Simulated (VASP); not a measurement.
# K3BiO3 (I4mm) in VASP: single point with PBE

Aim: the single point of K3BiO3 with PBE.

Everything below comes from runs of VASP 6.6.1. Logs are shortened: lines on timing, memory, paths and dates and some standing lists are left out, and cuts for length are marked.

## (1) The cell of the first run

It takes space group I4mm (No. 107, tetragonal). The conventional cell has a = 5.125 Å, b = 5.125 Å, c = 11.053 Å, α = 90.00°, β = 90.00°, γ = 90.00°. Within 3.7 Å of K (site symmetry 2mm) lie 4 O at 2.61 to 2.85 Å and 6 K at 3.50 to 3.62 Å and 2 Bi at 3.61 Å. K (site symmetry 4mm) has 5 O at 2.60 to 2.86 Å and 4 K at 3.50 Å and 4 Bi at 3.67 Å within 3.7 Å. Within 2.7 Å of Bi (site symmetry 4mm) lie 5 O at 2.07 to 2.57 Å. Within 3.4 Å of O (site symmetry 2mm) lie 2 Bi at 2.57 Å and 4 K at 2.60 to 2.85 Å and 2 O at 3.38 Å. Within 2.7 Å of O (site symmetry 4mm) lie 1 Bi at 2.07 Å and 4 K at 2.61 Å.

## (2) Single point, PBE

INCAR

```
SYSTEM = K3BiO3
PREC = Accurate
ENCUT = 600
EDIFF = 1E-6
ISMEAR = 0
SIGMA = 0.15
LREAL = .False.
LASPH = .True.
NELM = 120
ALGO = Normal
ISIF = 2
LWAVE = .False.
LCHARG = .True.
GGA = PE
LELF = .True.
LVHAR = .True.
NBANDS = 39
GGA_COMPAT = .False.
```

KPOINTS

```
regular mesh
0
Gamma
  3 3 3
  0 0 0
```

POSCAR

```
K3BiO3
1.0
   -2.5624598182      2.5624598182      5.5263233475
    2.5624598182     -2.5624598182      5.5263233475
    2.5624598182      2.5624598182     -5.5263233475
K Bi O
3 1 3
Direct
   -0.0057379139      0.4942620861      0.5000000000
    0.7784510016      0.7784510016      0.0000000000
    0.4942620861     -0.0057379139      0.5000000000
    0.2240715388      0.2240715388      0.0000000000
    0.2360705825      0.7360705825      0.5000000000
    0.7360705825      0.2360705825      0.5000000000
    0.0368121224      0.0368121224      0.0000000000
```

Potentials or basis: VASP PAW PBE potentials, release 64 (K_sv, Bi_d, O).

Launch:

```sh
> cat potpaw_PBE.64/K_sv/POTCAR potpaw_PBE.64/Bi_d/POTCAR potpaw_PBE.64/O/POTCAR > POTCAR
> mpirun -np 1 vasp_std > vasp.out
```

OUTCAR:

```text
SYSTEM = K3BiO3
   PREC = Accurate
   ENCUT = 600
   EDIFF = 1E-6
   ISMEAR = 0
   LREAL = .False.
   LASPH = .True.
   NELM = 120
   ISIF = 2
   GGA = PE

 ion  position               nearest neighbor table
   1  0.994  0.494  0.500-   7 2.61   7 2.61   5 2.67   6 2.85   2 3.50   2 3.50   4 3.61   4 3.61
                             3 3.62   3 3.62   3 3.62   3 3.62
   2  0.778  0.778  0.000-   5 2.60   6 2.60   6 2.60   5 2.60   7 2.86   1 3.50   3 3.50   1 3.50
                             3 3.50   4 3.67   4 3.67   4 3.67   4 3.67
   3  0.494  0.994  0.500-   7 2.61   7 2.61   6 2.67   5 2.85   2 3.50   2 3.50   4 3.61   4 3.61
                             1 3.62   1 3.62   1 3.62   1 3.62
   4  0.224  0.224  0.000-   7 2.07   5 2.57   6 2.57   5 2.57   6 2.57   3 3.61   1 3.61   1 3.61
                             3 3.61   2 3.67   2 3.67   2 3.67   2 3.67
   5  0.236  0.736  0.500-   4 2.57   4 2.57   2 2.60   2 2.60   1 2.67   3 2.85
   6  0.736  0.236  0.500-   4 2.57   4 2.57   2 2.60   2 2.60   3 2.67   1 2.85
   7  0.037  0.037  0.000-   4 2.07   3 2.61   1 2.61   1 2.61   3 2.61   2 2.86

  LATTYP: Found a body centered tetragonal cell.
 ALAT       =     5.1249196364
 C/A-ratio  =     2.1566478070

  Lattice vectors:

 A1 = (  -2.5624598182,   2.5624598182,   5.5263233475)
 A2 = (   2.5624598182,  -2.5624598182,   5.5263233475)
 A3 = (   2.5624598182,   2.5624598182,  -5.5263233475)

Analysis of symmetry for initial positions (statically):
=====================================================================
 Subroutine PRICEL returns:
 Original cell was already a primitive cell.

 Routine SETGRP: Setting up the symmetry group for a
 body centered tetragonal supercell.

 Subroutine GETGRP returns: Found  8 space group operations
 (whereof  8 operations were pure point group operations)
 out of a pool of 16 trial point group operations.

The static configuration has the point symmetry C_4v.

Analysis of symmetry for dynamics (positions and initial velocities):
=====================================================================
 Subroutine PRICEL returns:
 Original cell was already a primitive cell.

 Routine SETGRP: Setting up the symmetry group for a
 body centered tetragonal supercell.

 Subroutine GETGRP returns: Found  8 space group operations
 (whereof  8 operations were pure point group operations)
 out of a pool of 16 trial point group operations.

The dynamic configuration has the point symmetry C_4v.

 Subroutine INISYM returns: Found  8 space group operations
 (whereof  8 operations are pure point group operations),
 and found     1 'primitive' translations

[... 92 lines left out ...]
   ISYM   =      2    0-nonsym 1-usesym 2-fastsym
   POTIM  = 0.5000    time-step for ionic-motion
   TEBEG  =    0.0;   TEEND  =   0.0 temperature during run
   PSTRESS=    0.0 pullay stress
   NELECT =      60.0000    total number of electrons
   NUPDOWN=      -1.0000    fix difference up-down
   EMIN   =  10.00;   EMAX   =-10.00  energy-range for DOS
   EFERMI =   0.00;   METHOD = LEGACY
   ISMEAR =     0;   SIGMA  =   0.15  broadening in eV -4-tet -1-fermi 0-gaus
   EFERMI_NEDOS =   21; number of points for ismear=-14 and -15
   IALGO  =     38    algorithm
   IMIX   =      4    mixing-type and parameters
     AMIX     =   0.40;   BMIX     =  1.00
     AMIX_MAG =   1.60;   BMIX_MAG =  1.00
  volume/ion in A,a.u.               =      20.74       139.93
  Fermi-wavevector in a.u.,A,eV,Ry     =   1.219519  2.304556 20.234934  1.487226
  Thomas-Fermi vector in A             =   2.354768
   LORBIT       =      0    0 simple, 1 ext, 2 COOP (PROOUT), +10 PAW based schemes
   GGA     = PE    functional components
   LHFCALC =     F    Hartree Fock is set to
   AEXX    =    0.0000 exact exchange contribution
   IVDW    =     0    specifies the selected vdW correction
   LEPSILON=     F    determine dielectric tensor
   LRPA    =     F    only Hartree local field effects (RPA)
 non-spin polarized calculation
 Gauss-broadening in eV      SIGMA  =   0.15
  energy-cutoff  :      600.00
  volume of cell :      145.15
 maximum number of plane-waves:      4854
 NGX is ok and might be reduce to    54
   NGX = 27   NGY = 27   NGZ = 27

 number of electron      60.0000003 magnetization

 Free energy of the ion-electron system (eV)
  ---------------------------------------------------
  ext. energy  EPLUGINS =         0.00000000
  ---------------------------------------------------
  free energy    TOTEN  =       -30.48717488 eV

  energy without entropy =      -30.48717488  energy(sigma->0) =      -30.48717488

 E-fermi :   2.3647     XC(G=0):  -8.8239

 val. band max:        1.6044339785   @ k =   0.0000   0.0000   0.0000
 cond. band min:       3.7425742386   @ k =  -0.3333  -0.3333   0.3333
 fundamental gap:      2.1381402601
 Fermi energy:         2.3647469213

 k-point     1 :       0.0000    0.0000    0.0000
  band No.  band energies     occupation
      1     -27.6945      2.00000
      2     -27.6129      2.00000
      3     -26.3280      2.00000
      4     -20.5108      2.00000
      5     -20.3304      2.00000
      6     -20.3297      2.00000
[... 241 lines left out ...]
     38       8.2898      0.00000
     39       9.2882      0.00000

------------------------ aborting loop because EDIFF is reached ----------------------------------------

  FORCE on cell =-STRESS in cart. coord.  units (eV):
  Direction    XX          YY          ZZ          XY          YZ          ZX
  --------------------------------------------------------------------------------------
  -------------------------------------------------------------------------------------
  Total       -0.0845744     -0.0845744      0.0928064      0.0000000     -0.0000000      0.0000000
  in kB       -0.9335528     -0.9335528      1.0244198      0.0000000     -0.0000000      0.0000000
  external PRESSURE =      -0.2808952 kB  Pullay stress =       0.0000000 kB

 VOLUME and BASIS-vectors are now :
 -----------------------------------------------------------------------------
  energy-cutoff  :      600.00
  volume of cell :      145.15
      direct lattice vectors                 reciprocal lattice vectors
    -2.562459818  2.562459818  5.526323347     0.000000000  0.195125011  0.090476067
     2.562459818 -2.562459818  5.526323347     0.195125011  0.000000000  0.090476067
     2.562459818  2.562459818 -5.526323347     0.195125011  0.195125011  0.000000000

 POSITION                                       TOTAL-FORCE (eV/Angst)
 -----------------------------------------------------------------------------------
      0.00000      2.56246      5.46290        -0.000000      0.000000     -0.009822
      0.00000      0.00000      8.60394        -0.000000     -0.000000      0.006122
      2.56246      0.00000      5.46290         0.000000     -0.000000     -0.009822
      0.00000      0.00000      2.47658         0.000000      0.000000      0.060827
      2.56246      0.00000      2.60920        -0.000000     -0.000000     -0.000757
      0.00000      2.56246      2.60920        -0.000000     -0.000000     -0.000757
      0.00000      0.00000      0.40687         0.000000      0.000000     -0.045790
 -----------------------------------------------------------------------------------
    total drift:                               -0.000000     -0.000000      0.000036

  FREE ENERGIE OF THE ION-ELECTRON SYSTEM (eV)
  ---------------------------------------------------
  free  energy   TOTEN  =       -30.4871748832 eV

  energy  without entropy=      -30.4871748832  energy(sigma->0) =      -30.48717488
```

It took 1.9 min on 1 thread of Intel Xeon 8481C, shared host; peak memory 0.4 GiB.

Results:

| Item | Value |
| --- | --- |
| Free energy | -30.4872 eV |
| Pressure | 0.0 GPa |
| Largest force | 0.061 eV/Å |
| Band gap on the k mesh | 2.14 eV (least direct gap 2.15 eV) |

Forces in eV/Å, atoms in the order of the input:
```
K    0.000  0.000 -0.010
K    0.000  0.000  0.006
K    0.000  0.000 -0.010
Bi   0.000  0.000  0.061
O    0.000  0.000 -0.001
O    0.000  0.000 -0.001
O    0.000  0.000 -0.046
```

Caveat: the k points lie up to 0.45 Å⁻¹ apart; spin-orbit coupling is left out, which moves the levels of the heavy elements. A k mesh can miss the band edges.
